Corundum, α-Al₂O₃, is transparent far into the ultraviolet. Its band gap marks where absorption by the bulk begins, and so which bands at lower energy must come from surfaces, vacancies or impurities. "Photochemistry of the α-Al2O3-PETN Interface" (2016, doi:10.3390/molecules21030289) uses this reasoning for alumina powder. The bulk values below were taken by that paper from earlier experiments; it gives no error or temperature for them, and does not say how the gap was measured.

| quantity, as the paper describes it | measured | unit | conditions | method | source |
| --- | --- | --- | --- | --- | --- |
| gap: bulk band gap, quoted from earlier experiment | 8.7 | eV | – | – | earlier work, as cited there |
| a: a of hexagonal cell, quoted from earlier experiment | 4.757 | Å | – | – | earlier work, as cited there |
| c: c of hexagonal cell, quoted from earlier experiment | 12.9877 | Å | – | – | earlier work, as cited there |

LDA and PBE use the density and, in PBE, its gradient; r2SCAN adds the kinetic-energy density; HSE06 mixes in screened exact exchange. The first three should suffice for the cell, while only HSE06 is expected to approach the gap. The runs used the unnamed code, apart from one HSE06 run in VASP 6.6.1.

| quantity | level | computed | measured | computed − measured | CPU time in min (processor) |
| --- | --- | --- | --- | --- | --- |
| band gap (eV) | LDA (unnamed code) | 6.43 | 8.7 | −2.27 (−26.1 %) | 0.84 (Neoverse V1) |
|  | PBE (unnamed code) | 5.85 |  | −2.85 (−32.8 %) | 1.3 (Neoverse N1) |
|  | r2SCAN (unnamed code) | 7.14 |  | −1.56 (−17.9 %) | 0.6 (Xeon) |
|  | HSE06 (unnamed code) | 8.10 |  | −0.60 (−6.9 %) | 14 (Xeon) |
|  | HSE06 (VASP) | 8.14 |  | −0.56 (−6.5 %) | – |
| lattice constant a (Å) | LDA (unnamed code) | 4.729 | 4.757 | −0.028 (−0.6 %) | – |
|  | PBE (unnamed code) | 4.809 |  | +0.052 (+1.1 %) | – |
|  | PBE-D3BJ (unnamed code) | 4.780 |  | +0.023 (+0.5 %) | – |
|  | r2SCAN (unnamed code) | 4.759 |  | +0.002 (0.0 %) | – |
| lattice constant c (Å) | LDA (unnamed code) | 12.891 | 12.9877 | −0.096 (−0.7 %) | – |
|  | PBE (unnamed code) | 13.123 |  | +0.135 (+1.0 %) | – |
|  | PBE-D3BJ (unnamed code) | 13.038 |  | +0.050 (+0.4 %) | – |
|  | r2SCAN (unnamed code) | 12.995 |  | +0.007 (+0.1 %) | – |

By cost, the three semilocal functionals share the lowest rung: their CPU times, on different processors, are too close to be ordered. The relaxations printed here also started near the measured cell, which kept them short.

PBE misses most, with a cell about 1 % too long and a gap 2.85 eV too small. The relaxed cell stands at the end of its output: $a$ is twice the first component of the first vector, $c$ three times its last.

Input (input.yaml):

```yaml
crystal:
  lattice:
    - [2.38025, 1.3742379782, 4.3318666667]
    - [-2.38025, 1.3742379782, 4.3318666667]
    - [0.0, -2.7484759565, 4.3318666667]
  atoms:
    - { symbol: Al, position: [0.35216, 0.35216, 0.35216] }
    - { symbol: Al, position: [0.14784, 0.14784, 0.14784] }
    - { symbol: Al, position: [0.64784, 0.64784, 0.64784] }
    - { symbol: Al, position: [0.85216, 0.85216, 0.85216] }
    - { symbol: O, position: [0.55668, 0.94332, 0.25] }
    - { symbol: O, position: [0.25, 0.55668, 0.94332] }
    - { symbol: O, position: [0.94332, 0.25, 0.55668] }
    - { symbol: O, position: [0.44332, 0.05668, 0.75] }
    - { symbol: O, position: [0.75, 0.44332, 0.05668] }
    - { symbol: O, position: [0.05668, 0.75, 0.44332] }
scf:
  occupations: { method: fixed }
output:
  forces: true
  stress: true
  eigenvalues: true
  write_density: true
  write_potential: true
  elf: true
  volumetric_format: npy
hamiltonian:
  xc: pbe
basis:
  ecutwfc: 700
kpoints:
  mp_grid: { grid: [5, 5, 5] }
relax:
  f_tol: 0.003
  max_steps: 80
  cell: { stress_tol: 0.05 }
```

Run as:

```
dft run input.yaml --threads 8 --pin off --max-ram 16384MiB --backend cpu --events-out ev --progress --plain --runs-dir out
```

What it prints ([...] marks what is left out):

```
[...]
Engine: dft, aarch64-unknown-linux-gnu
Pseudopotentials: kind: paw
Pseudopotential: Al, paw, valence charge 3, recommended cutoff 420 eV (normal), Al.paw
Pseudopotential: O, paw, valence charge 6, recommended cutoff 420 eV (normal), O.paw
[...]
Crystal: 10 atoms, lattice volume = 85.018 Å³
Basis set: ecut = 700 eV, 3571 PW (Γ), exchange–correlation on 90×90×90 points (8 copies of the dense FFT grid, shifted against one another)
Bands: 34, of which v1, the nominal top of the filled ones, is band 24 counted from 1 (23 counted from 0)
Symmetry: 12 space group operations
[...]
--- Relaxed structure (5 steps of the walk, 5 accepted, 1 SCFs on fresh bases) ---
  F+E_penalty+E_count = -5569.64600720 eV   max|allowed force component| = 2.477e-3 eV/Å   (the final SCF, on the basis selected at the relaxed cell)
  cell:  # Å, volume = 87.6046 Å³
    - [2.404433960264638, 1.3882005941906368, 4.374321835871004]
    - [-2.404433960264638, 1.3882005941906368, 4.374321835871004]
    - [0.0, -2.776401188431764, 4.374321835854981]
  atoms:
    - { symbol: Al, position: [0.35214022777774456, 0.35214022777774456, 0.3521402277777445] }
    - { symbol: Al, position: [0.14785977222225544, 0.14785977222225544, 0.1478597722222554] }
    - { symbol: Al, position: [0.6478597722222554, 0.6478597722222554, 0.6478597722222553] }
    - { symbol: Al, position: [0.8521402277777448, 0.8521402277777448, 0.8521402277777447] }
    - { symbol: O, position: [0.5561630207382848, 0.9438369792617153, 0.25] }
    - { symbol: O, position: [0.25000000000000017, 0.5561630207382848, 0.9438369792617152] }
    - { symbol: O, position: [0.9438369792617152, 0.25000000000000017, 0.5561630207382847] }
    - { symbol: O, position: [0.4438369792617153, 0.05616302073828483, 0.75] }
    - { symbol: O, position: [0.7499999999999999, 0.44383697926171517, 0.05616302073828483] }
    - { symbol: O, position: [0.056163020738284886, 0.75, 0.44383697926171517] }
```

It took 11 s of wall time (80 s of CPU time) on 8 threads of Arm Neoverse N1, shared host; peak memory 0.68 GiB.

Adding D3(BJ) dispersion more than halves PBE's error on both axes, though in a run with a lower cutoff. r2SCAN comes within 0.1 % and raises the gap to 7.14 eV, read in the band table between bands 24 and 25, at 7.3480 and 14.4866 eV.

Input (input.yaml):

```yaml
crystal:
  lattice:
    - [2.3795, 1.3738049655, 4.3303333333]
    - [-2.3795, 1.3738049655, 4.3303333333]
    - [0.0, -2.7476099311, 4.3303333333]
  atoms:
    - { symbol: Al, position: [0.3522, 0.3522, 0.3522] }
    - { symbol: Al, position: [0.6478, 0.6478, 0.6478] }
    - { symbol: Al, position: [0.1478, 0.1478, 0.1478] }
    - { symbol: Al, position: [0.8522, 0.8522, 0.8522] }
    - { symbol: O, position: [0.5563, 0.9437, 0.25] }
    - { symbol: O, position: [0.4437, 0.0563, 0.75] }
    - { symbol: O, position: [0.25, 0.5563, 0.9437] }
    - { symbol: O, position: [0.75, 0.4437, 0.0563] }
    - { symbol: O, position: [0.9437, 0.25, 0.5563] }
    - { symbol: O, position: [0.0563, 0.75, 0.4437] }
scf:
  occupations: { method: fixed }
output:
  forces: true
  stress: true
  eigenvalues: true
  write_density: true
  write_potential: true
  elf: true
  volumetric_format: npy
hamiltonian:
  xc: r2scan
basis:
  ecutwfc: 560
kpoints:
  mp_grid: { grid: [5, 5, 5] }
relax:
  f_tol: 0.001
  max_steps: 60
  cell: { stress_tol: 0.02, p_target: 0 }
```

Run as:

```
dft run input.yaml --threads 1 --pin off --max-ram 2867MiB --backend cpu --events-out ev --progress --plain --runs-dir out
```

What it prints ([...] marks what is left out):

```
Engine: dft, x86_64-unknown-linux-gnu
Pseudopotentials: kind: paw
Pseudopotential: Al, paw, valence charge 3, recommended cutoff 500 eV (meta_gga), Al.paw
Pseudopotential: O, paw, valence charge 6, recommended cutoff 500 eV (meta_gga), O.paw
[...]
Crystal: 10 atoms, lattice volume = 84.934 Å³
Basis set: ecut = 560 eV, 2555 PW (Γ), exchange–correlation on 160×160×160 points (64 copies of the dense FFT grid, shifted against one another)
Bands: 34, of which v1, the nominal top of the filled ones, is band 24 counted from 1 (23 counted from 0)
Symmetry: 12 space group operations
Space group: R-3c (ITA 167), of the structure as read, at distance tolerance 4.4e-5 Å
k-points: 19 of 125
[...]
PAW frozen core: Al, regenerated for the run's functional (the file was generated under x = pbe(κ = 0.804, μ = 0.2195149727645171), c = pbe(β = 0.06672455060314922))
PAW frozen core: O, regenerated for the run's functional (the file was generated under x = pbe(κ = 0.804, μ = 0.2195149727645171), c = pbe(β = 0.06672455060314922))
[...]
preconditioner: auto → Resta (q_TF=auto, 2.481 Å⁻¹)  ε∞=3.2  [insulator: Δε(μ)=7.138 eV  Ē_g=18.933 eV  n_scr=20 (ndim 8)  ℏωp=27.9 eV  f_vac=0.000  ε∞_Penn≈3.2]
[...]
  atom   2  Al    -0.00000000    -0.00000000     0.00003330
  atom   3  Al     0.00000000    -0.00000000     0.00003330
  atom   4  Al    -0.00000000     0.00000000    -0.00003330
  atom   5  O     -0.00000409    -0.00000000     0.00000000
  atom   6  O      0.00000409     0.00000000    -0.00000000
  atom   7  O      0.00000205    -0.00000355    -0.00000000
  atom   8  O     -0.00000205     0.00000355     0.00000000
  atom   9  O      0.00000205     0.00000355     0.00000000
  atom  10  O     -0.00000205    -0.00000355    -0.00000000
[...]
--- Stress (GPa, compression-positive) ---
       -0.001717       0.000000       0.000000
        0.000000      -0.001717      -0.000000
       -0.000000      -0.000000      -0.001650
  P = ⅓ Tr σ = -0.0017 GPa (-0.017 kbar)
--- Band table (eV; the first three rows and the last of 19) ---
  k-point 0: bands = ["-12.8429", "-10.5612", "-10.2863", "-10.2863", "-9.9791", "-9.9791", "0.4075", "1.4188", "1.7436", "1.7436", "2.8618", "2.9765", "2.9765", "4.0072", "4.4139", "5.8885", "5.8885", "6.0135", "6.0135", "6.8278", "6.8278", "7.3006", "7.3006", "7.3480", "14.4866", "17.4848", "19.3097", "19.9669", "19.9669", "20.0407", "20.7784", "20.8168", "20.8168", "22.2593"]
[...]
--- Relaxed structure (5 steps of the walk, 5 accepted, 1 SCFs on fresh bases) ---
  F+E_penalty+E_count = -5590.63680965 eV   max|allowed force component| = 3.330e-5 eV/Å   (the final SCF, on the basis selected at the relaxed cell)
  cell:  # Å, volume = 84.9477 Å³
    - [2.379359358092906, 1.373723765877123, 4.331526193601656]
    - [-2.379359358092906, 1.373723765877123, 4.331526193601656]
    - [0.0, -2.7474475318042604, 4.331526193585795]
  atoms:
    - { symbol: Al, position: [0.3519128201898598, 0.3519128201898598, 0.35191282018985975] }
    - { symbol: Al, position: [0.6480871798101403, 0.6480871798101403, 0.6480871798101401] }
    - { symbol: Al, position: [0.1480871798101402, 0.1480871798101402, 0.14808717981014013] }
    - { symbol: Al, position: [0.8519128201898598, 0.8519128201898598, 0.8519128201898595] }
    - { symbol: O, position: [0.5563655743015807, 0.9436344256984194, 0.24999999999999983] }
    - { symbol: O, position: [0.4436344256984194, 0.056365574301580734, 0.7499999999999999] }
    - { symbol: O, position: [0.25000000000000006, 0.5563655743015806, 0.9436344256984193] }
    - { symbol: O, position: [0.75, 0.4436344256984195, 0.05636557430158057] }
    - { symbol: O, position: [0.9436344256984195, 0.2500000000000001, 0.5563655743015805] }
    - { symbol: O, position: [0.05636557430158057, 0.75, 0.4436344256984193] }
```

Time: 38 s of wall time (36 s of CPU time) on 1 thread of Intel Xeon at 2.30GHz, shared host; peak memory 0.68 GiB.

That cell is a little less exact than it looks. Zero-point and thermal motion lengthen the axes of such an oxide by roughly 0.2 to 0.4 %, so a static cell ought to come out shorter than the measured one. The same allowance shrinks LDA's shortfall, and the two, run at different cutoffs and meshes, cannot be firmly ranked. The LDA run ends at a pressure of practically zero, so its short cell is no unfinished relaxation.

The input (input.yaml):

```yaml
crystal:
  lattice:
    - [2.38025, 1.3742379782, 4.3318666667]
    - [-2.38025, 1.3742379782, 4.3318666667]
    - [0.0, -2.7484759565, 4.3318666667]
  atoms:
    - { symbol: Al, position: [0.35216, 0.35216, 0.35216] }
    - { symbol: Al, position: [0.14784, 0.14784, 0.14784] }
    - { symbol: Al, position: [0.64784, 0.64784, 0.64784] }
    - { symbol: Al, position: [0.85216, 0.85216, 0.85216] }
    - { symbol: O, position: [0.55668, 0.94332, 0.25] }
    - { symbol: O, position: [0.25, 0.55668, 0.94332] }
    - { symbol: O, position: [0.94332, 0.25, 0.55668] }
    - { symbol: O, position: [0.44332, 0.05668, 0.75] }
    - { symbol: O, position: [0.75, 0.44332, 0.05668] }
    - { symbol: O, position: [0.05668, 0.75, 0.44332] }
scf:
  occupations: { method: fixed }
output:
  forces: true
  stress: true
hamiltonian:
  xc: lda
kpoints:
  mp_grid: { grid: [6, 6, 6] }
relax:
  f_tol: 0.0005
  cell: { stress_tol: 0.01 }
```

Launched with:

```
dft run input.yaml --threads 2 --pin off --max-ram 8192MiB --backend cpu --events-out ev --progress --plain --runs-dir out
```

What it prints ([...] marks what is left out):

```
Engine: dft, x86_64-unknown-linux-gnu
Pseudopotentials: kind: paw
Pseudopotential: Al, paw, valence charge 3, recommended cutoff 420 eV (normal), Al.paw
Pseudopotential: O, paw, valence charge 6, recommended cutoff 420 eV (normal), O.paw
[...]
Crystal: 10 atoms, lattice volume = 85.018 Å³
Basis set: ecut = 420 eV, 1653 PW (Γ)
Bands: 34, of which v1, the nominal top of the filled ones, is band 24 counted from 1 (23 counted from 0)
Symmetry: 12 space group operations
Space group: R-3c (ITA 167), of the structure as read, at distance tolerance 4.4e-5 Å
k-points: 32 of 216
[...]
PAW frozen core: Al, regenerated for the run's functional, and the local potential with it (the file was generated under x = pbe(κ = 0.804, μ = 0.2195149727645171), c = pbe(β = 0.06672455060314922))
[...]
--- Forces (eV/Å), atoms counted from 1 ---
  atom   1  Al     0.00000000     0.00000000    -0.00001060
  atom   2  Al     0.00000000    -0.00000000     0.00001060
  atom   3  Al    -0.00000000    -0.00000000     0.00001060
  atom   4  Al    -0.00000000     0.00000000    -0.00001060
  atom   5  O     -0.00000656     0.00000000    -0.00000000
  atom   6  O      0.00000328    -0.00000568    -0.00000000
  atom   7  O      0.00000328     0.00000568     0.00000000
  atom   8  O      0.00000656    -0.00000000     0.00000000
  atom   9  O     -0.00000328     0.00000568     0.00000000
  atom  10  O     -0.00000328    -0.00000568    -0.00000000
[...]
--- Stress (GPa, compression-positive) ---
       -0.000467      -0.000000      -0.000000
       -0.000000      -0.000467       0.000000
       -0.000000       0.000000      -0.000569
  P = ⅓ Tr σ = -0.0005 GPa (-0.005 kbar)
--- Relaxed structure (8 steps of the walk, 8 accepted, 3 SCFs on fresh bases) ---
  F+E_penalty+E_count = -5399.85633413 eV   max|allowed force component| = 1.060e-5 eV/Å   (the final SCF, on the basis selected at the relaxed cell)
  cell:  # Å, volume = 83.2286 Å³
    - [2.364559958246615, 1.3651793283921603, 4.2971563750509105]
    - [-2.364559958246615, 1.3651793283921603, 4.2971563750509105]
    - [0.0, -2.73035865683392, 4.297156375035153]
  atoms:
    - { symbol: Al, position: [0.35202409611584107, 0.35202409611584107, 0.3520240961158411] }
    - { symbol: Al, position: [0.14797590388415888, 0.14797590388415888, 0.14797590388415888] }
    - { symbol: Al, position: [0.6479759038841588, 0.6479759038841588, 0.6479759038841588] }
    - { symbol: Al, position: [0.8520240961158413, 0.8520240961158413, 0.8520240961158414] }
    - { symbol: O, position: [0.5558608664098432, 0.9441391335901568, 0.25] }
    - { symbol: O, position: [0.25, 0.5558608664098431, 0.9441391335901568] }
    - { symbol: O, position: [0.9441391335901569, 0.25, 0.5558608664098431] }
    - { symbol: O, position: [0.4441391335901568, 0.05586086640984311, 0.7500000000000001] }
    - { symbol: O, position: [0.75, 0.4441391335901569, 0.05586086640984328] }
    - { symbol: O, position: [0.05586086640984306, 0.75, 0.4441391335901568] }
```

The run used 24 s of wall time (35 s of CPU time) on 2 threads of Intel Xeon at 2.30GHz, shared host; peak memory 0.43 GiB.

LDA's gap, from a separate run with a higher cutoff, lies 0.58 eV above PBE's. Much of this is probably geometry, since LDA's cell is about 5 % smaller in volume and compression widens the gap. At 6.43 eV it also falls beside the powder's 6.3 eV band, which the paper assigns to the surface; taken at face value, it would make that band look like the bulk edge.

HSE06 is the dear rung. Its single point took 14 CPU minutes, against 0.6 for the whole r2SCAN relaxation, also on a Xeon, despite a coarser mesh and lower cutoff. It gives 8.10 to 8.14 eV, still about 0.6 eV short. The cells used are close to the measured volume, so geometry is not to blame, and spin–orbit coupling is negligible in such light atoms. Vibrations (several tenths of an eV) would lower the calculated gap and widen the miss, as would excitons (roughly a tenth of an eV) if the measured gap is an optical onset. This leaves the functional as the likeliest cause, beside the unknown error of the measurement: theory suggests that its screened exchange is too weak for an insulator that screens so little.

The paper's own PBE0 gap, 8.43 eV on a vdW-DF cell, is nearer, and the paper calls it consistent with experiment. It lies only about 0.3 eV above HSE06, where roughly 0.7 eV is usual; why is unclear.

For the cell, r2SCAN or LDA is enough. For placing the absorption edge, HSE06 earns its price, provided its gap is read as too small.

In other oxides of light main-group metals, semilocal gaps should likewise fall well short and exact exchange should recover much of the loss. The sizes of the misses need not carry over, nor r2SCAN's close cell. Cr₂O₃ and Fe₂O₃ share the structure, but their open d shells bring magnetism and correlation that corundum never tests.
